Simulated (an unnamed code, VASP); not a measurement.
## EuS: VASP beside the unnamed code

One calculation is typed for both programs; each brings its own data sets and cutoff. How far apart do they land? The cell is a member of a volume series, scaled by 1.015 from a relaxed one, so a pressure remains. Other levels of theory on this material are compared in a session of their own.

Program: the unnamed code. Level of theory: plane waves, with VASP 6.6.1 beside it; single point at PBEsol with D3(BJ). Results are calculated unless marked as measured.

### 1. Set-up

The structure is cubic, space group Fm-3m (No. 225). The conventional cell has a = 5.649 Å, b = 5.649 Å, c = 5.649 Å, α = 90.00°, β = 90.00°, γ = 90.00°. Nearest to Eu lie 6 S at 2.82 Å. S has 6 Eu at 2.82 Å nearest. Farther neighbours and most contacts between anions are not listed.

Coordinates:

```
Eu S
1.0
     0.00000    2.82471    2.82471
     2.82471    0.00000    2.82471
     2.82471    2.82471    0.00000
Eu S
1 1
Direct
  0.00000 0.00000 0.00000
  0.50000 0.50000 0.50000
```

### 2. VASP: single point, PBEsol with D3(BJ), volume scaled by 1.015

A single point gives forces, pressure and levels at one fixed geometry, so differences don't come from the geometry; what else differs is listed under the comparison.

Lines of VASP's logs that name or quote its potential files are left out.

The input asks for a relaxation, which ended at its first step since no free force or stress exceeded the threshold; so it serves as a single point.

Input file INCAR:

```
SYSTEM = EuS
PREC = Accurate
ENCUT = 450
EDIFF = 1E-06
NELM = 150
ISMEAR = 0
SIGMA = 0.05
LREAL = .FALSE.
ALGO = Normal
GGA = PS
IVDW = 12
NBANDS = 23
ISPIN = 2
MAGMOM = 7 0
LASPH = .TRUE.
LMAXMIX = 6
AMIX = 0.2
BMIX = 1E-04
AMIX_MAG = 0.8
BMIX_MAG = 1E-04
LORBIT = 11
LWAVE = .FALSE.
LCHARG = .FALSE.
KPAR = 4
IBRION = 2
NSW = 30
ISIF = 4
EDIFFG = -0.01
```

Input file POSCAR:

```
EuS
1.0
    0.0000000000      2.8247110108      2.8247110108
    2.8247110108      0.0000000000      2.8247110108
    2.8247110108      2.8247110108      0.0000000000
Eu S
1 1
Direct
    0.0000000000      0.0000000000      0.0000000000
    0.5000000000      0.5000000000      0.5000000000
```

Input file KPOINTS:

```
Automatic mesh
0
Gamma
10 10 10
0 0 0
```

Potentials, in the order of the species: Eu and S (PBE family, release 64).

The run is started by

```
> mpirun -np 4 vasp_std
```

Numbers of over 12 decimals in the logs are rounded to 6 here.

The log of the run:

```text
[banner, memory and clock lines left out]
running    4 mpi-ranks, on    1 nodes
 distrk:  each k-point on    1 cores,    4 groups
 distr:  one band on    1 cores,    1 groups

 POSCAR found type information on POSCAR EuS
 POSCAR found :  2 types and       2 ions
|                                                                             |
|               ----> ADVICE to this user running VASP <----                  |
|                                                                             |
|     You enforced a specific xc type in the INCAR file but a different       |
|     [... a line on the potential file left out ...]
|     I HOPE YOU KNOW WHAT YOU ARE DOING!                                     |
|                                                                             |

 LDA part: xc-table for (Slater+PW92), standard interpolation
 POSCAR, INCAR and KPOINTS ok, starting setup
 FFT: planning ... GRIDC
 FFT: planning ... GRID_SOFT
 FFT: planning ... GRID
 WAVECAR not read
 entering main loop
       N       E                     dE             d eps       ncg     rms          rms(c)
DAV:   1     0.123359476909E+03    0.12336E+03   -0.79356E+03  6100   0.386E+03
DAV:   2    -0.141410007647E+01   -0.12477E+03   -0.11043E+03  6011   0.352E+02
DAV:   3    -0.160446340902E+02   -0.14631E+02   -0.14318E+02  6053   0.895E+01
DAV:   4    -0.181706760204E+02   -0.21260E+01   -0.21054E+01  8265   0.204E+01
DAV:   5    -0.182384266614E+02   -0.67751E-01   -0.67702E-01  6768   0.519E+00    0.342E+01
DAV:   6    -0.205716530752E+02   -0.23332E+01   -0.12954E+00  5907   0.185E+01    0.227E+01
DAV:   7    -0.205916548536E+02   -0.20002E-01   -0.11046E+00  6496   0.159E+01    0.161E+01
DAV:   8    -0.205717370338E+02    0.19918E-01   -0.13798E-01  7384   0.567E+00    0.126E+01
DAV:   9    -0.205778553807E+02   -0.61183E-02   -0.55443E-02  7018   0.263E+00    0.130E+00
DAV:  10    -0.205713527604E+02    0.65026E-02   -0.20636E-02  6216   0.155E+00    0.119E+00
DAV:  11    -0.205702248334E+02    0.11279E-02   -0.65085E-03  7273   0.996E-01    0.511E-01
DAV:  12    -0.205702138807E+02    0.10953E-04   -0.10704E-03  6973   0.442E-01    0.362E-01
DAV:  13    -0.205701490487E+02    0.64832E-04   -0.92149E-04  7024   0.468E-01    0.220E-01
DAV:  14    -0.205701328023E+02    0.16246E-04   -0.70301E-04  6516   0.395E-01    0.104E-01
DAV:  15    -0.205701193112E+02    0.13491E-04   -0.34418E-05  7867   0.709E-02    0.667E-02
DAV:  16    -0.205701116645E+02    0.76467E-05   -0.25783E-05  6045   0.754E-02    0.217E-02
DAV:  17    -0.205701112377E+02    0.42680E-06   -0.12725E-06  5522   0.143E-02
   1 F= -.21365894E+02 E0= -.21364939E+02  d E =-.213659E+02  mag=     6.8879
 curvature:   0.00 expect dE= 0.000E+00 dE for cont linesearch  0.000E+00
 trial: gam= 0.00000 g(F)=  0.309E-60 g(S)=  0.207E-32 ort = 0.000E+00 (trialstep = 0.100E+01)
 search vector abs. value=  0.100E-09
 reached required accuracy - stopping structural energy minimisation
```

From OUTCAR (step 2):

```text
ion  position               nearest neighbor table
   1  0.000  0.000  0.000-   2 2.82   2 2.82   2 2.82   2 2.82   2 2.82   2 2.82
   2  0.500  0.500  0.500-   1 2.82   1 2.82   1 2.82   1 2.82   1 2.82   1 2.82

  LATTYP: Found a face centered cubic cell.
 ALAT       =     5.6494220216

 Subroutine GETGRP returns: Found 48 space group operations
 (whereof 48 operations were pure point group operations)

The static configuration has the point symmetry O_h .

 Found     47 irreducible k-points:

   k-points           NKPTS =     47   k-points in BZ     NKDIM =     47   number of bands    NBANDS=     23

   dimension x,y,z NGX =    28 NGY =   28 NGZ =   28
   dimension x,y,z NGXF=    56 NGYF=   56 NGZF=   56

   ENCUT  =  450.0 eV  33.07 Ry    5.75 a.u.   6.91  6.91  6.91*2*pi/ulx,y,z

   NELECT =      23.0000    total number of electrons

 k-points in reciprocal lattice and weights: Automatic mesh
   0.00000000  0.00000000  0.00000000       0.001
   0.10000000  0.00000000  0.00000000       0.008
   0.20000000  0.00000000  0.00000000       0.008
   0.30000000  0.00000000  0.00000000       0.008
   0.40000000  0.00000000  0.00000000       0.008
   0.50000000  0.00000000  0.00000000       0.004
   0.10000000  0.10000000  0.00000000       0.006
   0.20000000  0.10000000  0.00000000       0.024
   0.30000000  0.10000000  0.00000000       0.024
[...]
-0.30000000  0.40000000  0.20000000       0.024
  -0.30000000  0.50000000  0.20000000       0.012

 average (electrostatic) potential at core
       1 -37.6124       2 -86.8894

 E-fermi :   5.0648

 spin component 1
 k-point     1 :       0.0000    0.0000    0.0000
  band No.  band energies     occupation
    ...
      8       2.2866      1.00000
      9       4.6007      1.00000
     10       4.8221      1.00000
     11       4.8221      1.00000
     12       4.8221      1.00000
     13       5.3114      0.00000
     14       5.3114      0.00000
     15       5.3114      0.00000
     16       5.9968      0.00000
     17       5.9968      0.00000
    ...

 k-point     2 :       0.1000    0.0000    0.0000
  band No.  band energies     occupation
    ...
      8       2.1113      1.00000
      9       4.5852      1.00000
     10       4.7885      1.00000
     11       4.7885      1.00000
     12       4.8226      1.00000
     13       5.0700      0.44157
     14       5.1239      0.04737
     15       5.1239      0.04737
     16       6.2137      0.00000
     17       6.2515      0.00000
    ...

 k-point     3 :       0.2000    0.0000    0.0000
  band No.  band energies     occupation
    ...
     11       4.7266      1.00000
     12       4.8242      1.00000
     13       4.8870      1.00000
     14       4.9185      0.99998
     15       4.9185      0.99998
     16       6.5101      0.00000
     17       6.8495      0.00000
     18       6.8495      0.00000
     19       8.6191      0.00000
     20       8.7411      0.00000
    ...

 k-point     4 :       0.3000    0.0000    0.0000
  band No.  band energies     occupation
    ...
     11       4.6764      1.00000
     12       4.8132      1.00000
     13       4.8132      1.00000
     14       4.8258      1.00000
     15       4.8260      1.00000
     16       6.9677      0.00000
     17       7.7033      0.00000
     18       7.7033      0.00000
     19       9.6796      0.00000
     20      10.2129      0.00000
    ...

 k-point     5 :       0.4000    0.0000    0.0000
  band No.  band energies     occupation
    ...
     11       4.6470      1.00000
     12       4.7675      1.00000
     13       4.7675      1.00000
     14       4.8119      1.00000
     15       4.8275      1.00000
     16       7.6789      0.00000
     17       8.6672      0.00000
     18       8.6672      0.00000
     19       9.6383      0.00000
     20      11.6713      0.00000
    ...

 k-point     6 :       0.5000    0.0000    0.0000
  band No.  band energies     occupation
    ...
     11       4.6376      1.00000
     12       4.7547      1.00000
     13       4.7547      1.00000
     14       4.8116      1.00000
     15       4.8281      1.00000
     16       8.4910      0.00000
     17       8.8486      0.00000
     18       9.2088      0.00000
     19       9.2088      0.00000
     20      12.4233      0.00000
    ...

 Edisp (eV)   -0.79578

  Total      -0.23496    -0.23496    -0.23496     0.00000    -0.00000     0.00000
  in kB      -8.35115    -8.35115    -8.35115     0.00000    -0.00000     0.00000
  external pressure =       -8.35 kB  Pullay stress =        0.00 kB

  energy-cutoff  :      450.00
  volume of cell :       45.08
      direct lattice vectors                 reciprocal lattice vectors
     0.000000000  2.824711011  2.824711011    -0.177009258  0.177009258  0.177009258
     2.824711011  0.000000000  2.824711011     0.177009258 -0.177009258  0.177009258
     2.824711011  2.824711011  0.000000000     0.177009258  0.177009258 -0.177009258

 POSITION                                       TOTAL-FORCE (eV/Angst)
 -----------------------------------------------------------------------------------
      0.00000      0.00000      0.00000         0.000000     -0.000000      0.000000
      2.82471      2.82471      2.82471        -0.000000      0.000000     -0.000000
 -----------------------------------------------------------------------------------
    total drift:                               -0.000000      0.000000      0.000000

  FREE ENERGIE OF THE ION-ELECTRON SYSTEM (eV)
  ---------------------------------------------------
  free  energy   TOTEN  =       -21.3658937977 eV

  energy  without entropy=      -21.3639835723  energy(sigma->0) =      -21.36493869

 reached required accuracy - stopping structural energy minimisation

 total charge
# of ion       s       p       d       f       tot
--------------------------------------------------
    1        2.031   5.731   0.437   6.564  14.763
    2        1.314   2.448   0.000   0.000   3.762
--------------------------------------------------
tot          3.345   8.179   0.437   6.564  18.525

 magnetization (x)
# of ion       s       p       d       f       tot
--------------------------------------------------
    1       -0.011  -0.097   0.112   6.514   6.518
    2       -0.009  -0.072   0.000   0.000  -0.080
--------------------------------------------------
tot         -0.020  -0.169   0.112   6.514   6.438

[... 6 further parts left out ...]
```

### 3. The unnamed code: single point, PBEsol with D3(BJ), volume scaled by 1.015

The unnamed code runs on its default PAW (the set named soft_2) files.

The same cell, functional, mesh and smearing now go to the unnamed code, which takes its cutoff from its data sets.

Input file input.yaml:

```yaml
crystal:
  lattice:
    - [0.0, 2.82471101, 2.82471101]
    - [2.82471101, 0.0, 2.82471101]
    - [2.82471101, 2.82471101, 0.0]
  atoms:
    - { symbol: Eu, position: [0.0, 0.0, 0.0], spin: 7.0 }
    - { symbol: S, position: [0.5, 0.5, 0.5] }
hamiltonian:
  xc: pbesol
  pseudopotentials: { kind: paw }
  dispersion: d3bj
magnetization:
  spin_polarized: true
kpoints:
  mp_grid: { grid: [10, 10, 10] }
scf:
  occupations: { method: gaussian, width: 0.05 }
  n_extra_bands: 9
output:
  forces: true
  stress: true
  eigenvalues: true
```

The run is started by

```
> dft run input.yaml --threads 2 --pin off --max-ram 4608MiB --backend cpu --events-out ev --progress --plain --runs-dir out
```

The log of the run:

```text
scf.n_extra_bands = 9 over 12 filled bands (N_el = 23.0): the run solves 21 bands
Engine: dft, aarch64-unknown-linux-gnu
Pseudopotentials: kind: paw
Pseudopotential: Eu, paw, valence charge 17, recommended cutoff 420 eV (normal), Eu.paw
Pseudopotential: S, paw, valence charge 6, recommended cutoff 420 eV (normal), S.paw
Functional definition: PBEsol
  exchange = pbesol_x
  correlation = pbesol_c
Crystal: 2 atoms, lattice volume = 45.077 Å³
Basis set: ecut = 420 eV, 893 PW (Γ), exchange–correlation on 54×54×54 points (8 copies of the dense FFT grid, shifted against one another)
Bands: 21, of which v1, the nominal top of the filled ones, is band 12 counted from 1 (11 counted from 0)
Symmetry: 48 space group operations
Space group: Fm-3m (ITA 225), of the structure as read, at distance tolerance 3.6e-5 Å
Magnetic group: BNS 225.116 (UNI 1618), of the structure as read, at distance tolerance 3.6e-5 Å
k-points: 47 of 1000
Non-local potential: Eu, projectors of the file, l = 0: 3, l = 1: 2, l = 2: 2, l = 3: 3
Non-local potential: S, projectors of the file, l = 0: 2, l = 1: 2, l = 2: 2
PAW form: soft (Blöchl's): semilocal exchange-correlation on the pseudo side does not see the compensation charge
PAW frozen core: Eu, regenerated for the run's functional, and the local potential with it (the file was generated under x = pbe(κ = 0.804, μ = 0.219515), c = pbe(β = 0.066725))
PAW frozen core: S, regenerated for the run's functional, and the local potential with it (the file was generated under x = pbe(κ = 0.804, μ = 0.219515), c = pbe(β = 0.066725))
PAW one-centre angular grid: Eu, 590 points (default); XC on 64 Gauss nodes
PAW one-centre angular grid: S, 110 points (default); XC on 64 Gauss nodes
Initial density: superposition of atomic densities (chi_scale 0.1, normalization cell)
Starting moments: Σ|m| = 7 μB on 1 of 2 sites
Initial wavefunctions: pseudopotential atomic-orbital guess
Functional: x = pbesol(κ = 0.804, μ = 0.123457), c = pbesol(β = 0.046)
iter 1 solved again at ethr=2.37e-3 eV; its pass at ethr=3.10e-3 eV (dr2=5.44e-1 eV) is discarded
SCF iter   1: F=—  HF=-9554.068883 eV  |F-HF|=—  |Δ(HF+E_count)|=         —  Δρ=3.14e-2 (↑3.14e-2 ↓2.40e-2)  dr2=5.42e-1  dr2_m=2.39e-1  M=6.790 μB ∫|m|=6.879 μB  β_m=0.30  ethr=2.37e-3  ⟨swp⟩=1.0  Hψ=12502  notcnv=0
Mixer restart at iter 1: flushing history
preconditioner: auto → Kerker (q_TF=auto, 2.439 Å⁻¹)  [metal: Δε(μ)=0.009 eV  Ē_g=12.551 eV  σ=0.050 eV  W_gap=0.10  n_scr=14 (ndim 8)  ℏωp=25.3 eV  f_vac=0.000  D(μ)=2.72/eV (n_scr^D=26)]
spin=Collinear: Kerker preconditioning applied to the charge; magnetization (m = ρ↑ − ρ↓) channel mixes plain (no charge-response kernel on spin).
SCF iter   2: F=—  HF=-9554.200326 eV  |F-HF|=—  |Δ(HF+E_count)|=   1.31e-1  Δρ=2.22e-2 (↑2.22e-2 ↓1.73e-2)  dr2=2.96e-1  dr2_m=1.18e-1  M=6.798 μB ∫|m|=6.894 μB  β_m=0.59  ethr=2.35e-3  ⟨swp⟩=2.5  Hψ=3093  notcnv=0
SCF iter   3: F=—  HF=-9554.488571 eV  |F-HF|=—  |Δ(HF+E_count)|=   2.88e-1  Δρ=1.27e-2 (↑1.27e-2 ↓3.49e-3)  dr2=7.76e-2  dr2_m=1.80e-2  M=6.807 μB ∫|m|=6.937 μB  β_m=0.68  ethr=1.29e-3  ⟨swp⟩=2.7  Hψ=3973  notcnv=0  defer=58
SCF iter   4: F=—  HF=-9554.586135 eV  |F-HF|=—  |Δ(HF+E_count)|=         —  Δρ=5.26e-3 (↑5.26e-3 ↓2.20e-3)  dr2=2.64e-2  dr2_m=1.72e-3  M=6.845 μB ∫|m|=6.974 μB  β_m=0.68  ethr=3.37e-4  ⟨swp⟩=2.9  Hψ=4422  notcnv=0  defer=77
Mixer restart at iter 4: flushing history
SCF iter   5: F=—  HF=-9554.606199 eV  |F-HF|=—  |Δ(HF+E_count)|=   2.01e-2  Δρ=3.78e-3 (↑3.78e-3 ↓1.48e-3)  dr2=1.53e-2  dr2_m=8.39e-4  M=6.860 μB ∫|m|=6.990 μB  β_m=0.65  ethr=1.15e-4  ⟨swp⟩=3.0  Hψ=3920  notcnv=0  defer=79
SCF iter   6: F=—  HF=-9554.618477 eV  |F-HF|=—  |Δ(HF+E_count)|=   1.23e-2  Δρ=1.00e-3 (↑1.00e-3 ↓6.92e-4)  dr2=1.10e-3  dr2_m=6.65e-5  M=6.890 μB ∫|m|=7.018 μB  β_m=0.70  ethr=6.63e-5  ⟨swp⟩=2.9  Hψ=4377  notcnv=0  defer=82
SCF iter   7: F=—  HF=-9554.618310 eV  |F-HF|=—  |Δ(HF+E_count)|=   1.67e-4  Δρ=4.95e-4 (↑4.95e-4 ↓4.39e-4)  dr2=5.06e-4  dr2_m=2.10e-5  M=6.901 μB ∫|m|=7.030 μB  β_m=0.73  ethr=4.80e-6  ⟨swp⟩=2.4  Hψ=3401  notcnv=0  defer=81
SCF iter   8: F=—  HF=-9554.618568 eV  |F-HF|=—  |Δ(HF+E_count)|=   2.58e-4  Δρ=2.14e-4 (↑1.99e-4 ↓2.14e-4)  dr2=7.90e-5  dr2_m=2.62e-6  M=6.904 μB ∫|m|=7.033 μB  β_m=0.87  ethr=2.20e-6  ⟨swp⟩=2.1  Hψ=2956  notcnv=0  defer=81
SCF iter   9: F=—  HF=-9554.620729 eV  |F-HF|=—  |Δ(HF+E_count)|=   2.16e-3  Δρ=7.18e-5 (↑7.18e-5 ↓6.04e-5)  dr2=7.41e-6  dr2_m=3.44e-7  M=6.904 μB ∫|m|=7.034 μB  β_m=0.93  ethr=3.44e-7  ⟨swp⟩=2.7  Hψ=3060  notcnv=0  defer=81
SCF iter  10: F=—  HF=-9554.620733 eV  |F-HF|=—  |Δ(HF+E_count)|=   4.07e-6  Δρ=1.75e-5 (↑1.75e-5 ↓1.26e-5)  dr2=3.22e-7  dr2_m=2.34e-8  M=6.904 μB ∫|m|=7.035 μB  β_m=0.97  ethr=3.22e-8  ⟨swp⟩=2.7  Hψ=3010  notcnv=0  defer=81
SCF iter  11: F=—  HF=-9554.620733 eV  |F-HF|=—  |Δ(HF+E_count)|=   3.16e-7  Δρ=1.09e-5 (↑1.09e-5 ↓2.61e-6)  dr2=4.96e-8  dr2_m=1.34e-8  M=6.904 μB ∫|m|=7.035 μB  β_m=0.98  ethr=1.40e-9  ⟨swp⟩=2.7  Hψ=3000  notcnv=0  defer=81
SCF iter  12: F=-9554.620733 eV  HF=-9554.620733 eV  |F-HF|=4.48e-8  |Δ(HF+E_count)|=   6.87e-8  Δρ=1.08e-5 (↑1.08e-5 ↓1.25e-6)  dr2=4.65e-8  dr2_m=1.20e-8  M=6.904 μB ∫|m|=7.035 μB  ethr=2.16e-10  ⟨swp⟩=5.6  Hψ=7771  notcnv=0
SCF 1 converged in 12 iterations: F = -9554.620733 eV  dr2 = 4.65e-8
  greatest PAW one-centre occupation: 1.000 electrons in one spin orbital (limit 2), on the Eu atom at site 0 (counted from 0), in its partial waves of l = 0
SCF converged after 12 iterations
Magnetization: 6.9040 μB (14.9520 up, 8.0480 down)
Absolute magnetization: 7.0348 μB (∫|ρ↑−ρ↓|, with the PAW one-centre terms)
Spin contamination: 0.0170 ħ² per cell (⟨S²⟩ above its minimum at these occupations)
Per-site moments (μB) at R_I (Å): [(6.625699, 1.165193291625), (-0.057029, 1.165193291625)]
Free energy (F): -9554.620733 eV
Harris-Foulkes:  -9554.620733 eV  (|F-HF|=4.48e-8)
Internal energy: -9554.618996 eV  (E = F + TS)
E sigma→0 (E₀):  -9554.619865 eV
Entropy (-TS):   -0.001738 eV (-0.869 meV/atom)
Fermi energy:    12.159868 eV
--- Per-component energies (eV) ---
  E_band       = 34.804651
  E_kinetic    = 468.101492
  E_local      = -1972.073099  (includes V_loc(G=0)·N_el)
  E_nonlocal   = 493.879477
  E_hartree    = 781.438670
  E_xc         = -277.174073
  E_vxc        = -296.411646  (∫ρ·V_xc dr)
  E_paw        = -6866.319472  (= ΣΔE_a)
  E_vpaw       = -221.580687  (= ΣTr[D̂ρ^β])
  E_aug_tail   = 0.000001  (compensation charges beyond the density's cutoff)
  E_ewald      = -2182.324728
  E_disp       = -0.796043  (pairwise vdW)
  E_core_change = 0.648780  (= ΣΔE_core)
  E_smearing   = -0.001738  (= −TS)
  E_closure    = 0.000000  (closes the sum)
  Σ components = -9554.620733   (vs F -9554.620733, Δ=0.00e0)
--- Forces (eV/Å), atoms counted from 1 ---
  atom   1  Eu    -0.00000000     0.00000000     0.00000000
  atom   2  S      0.00000000    -0.00000000     0.00000000
  max |Σ_I F_I| component: 2.83e-30 eV/Å
--- Stress (GPa, compression-positive) ---
       -0.261277      -0.000000       0.000000
        0.000000      -0.261277       0.000000
       -0.000000       0.000000      -0.261277
  P = ⅓ Tr σ = -0.2613 GPa (-2.613 kbar)
--- Band table (eV; the first three rows and the last of 94) ---
  k-point 0 ↑: bands = [... 8 lower, 11.6859, 11.9066, 11.9066, 11.9066, 12.3996, 12.3996, 12.3996, 13.1131, ... 5 higher]
  k-point 1 ↑: bands = [... 8 lower, 11.6714, 11.8737, 11.8737, 11.9072, 12.1599, 12.2130, 12.2130, 13.3267, ... 5 higher]
  k-point 2 ↑: bands = [... 8 lower, 11.6415, 11.8125, 11.8125, 11.9087, 11.9744, 12.0059, 12.0059, 13.6218, ... 5 higher]
  k-point 46 ↓: bands = [... 8 lower, 13.5495, 15.1364, 16.3023, 16.3185, 16.3368, 16.3944, 16.5222, 16.8051, ... 5 higher]
```

Elapsed: 8.5 s, on 2 threads of Arm Neoverse N1, shared host; peak memory 0.4 GiB.

Reading the cycles: dr2 is the Hartree energy of the density residual (eV), the measure of convergence; HF is the Harris–Foulkes estimate of the energy, which meets the free energy F at convergence.

The run ends at a pressure of -0.26 GPa.

### 4. Differences

Known differences besides the potentials themselves: the cutoff is 420 eV in the unnamed code and 450 eV in VASP; the unnamed code makes its cores anew for this functional, VASP keeps those of its PBE data sets; site moments are counted in spheres of each program's own size. Total energies have different zeros and are not compared.

The two programs side by side:

| quantity | unnamed code | VASP | difference |
| --- | --- | --- | --- |
| pressure (GPa) | -0.26 | -0.84 | +0.57 |
| pressure without the unnamed code's Pulay correction (GPa) | -0.32 | -0.84 | +0.52 |
| total moment (μB) | 6.90 | 6.89 | +0.02 |
| moment on Eu1 (μB) | 6.63 | 6.52 | +0.11 |
| moment on S2 (μB) | -0.06 | -0.08 | +0.02 |

The unnamed code's pressure holds a Pulay correction of 0.06 GPa; VASP's holds none.

### 5. Results

* difference in total moment (single point, PBEsol with D3(BJ), volume scaled by 1.015): 0.016 μB
* difference in pressure (single point, PBEsol with D3(BJ), volume scaled by 1.015): 0.57 GPa

What this shows: The difference in pressure is 0.57 GPa (single point, PBEsol with D3(BJ), volume scaled by 1.015), within the 1 GPa picked in this series as the mark of a large difference. 7 further runs of this series are not shown here. Such differences can come from data sets, numerical settings and the points named under the comparisons, not from the functional's error against experiment.

[Lines on the potential files, build, host, timing and source positions are cut from VASP's logs without a mark.]

[Logs are printed without paths, hosts, clocks, repeated set-up lines and the standing remarks that a program may print on its own settings, such as how far it seeks lower states.]

[Hosts, paths, dates, database ids (printed as entryN), source tags and the programs' standing remarks are cut or masked in the printed files.]
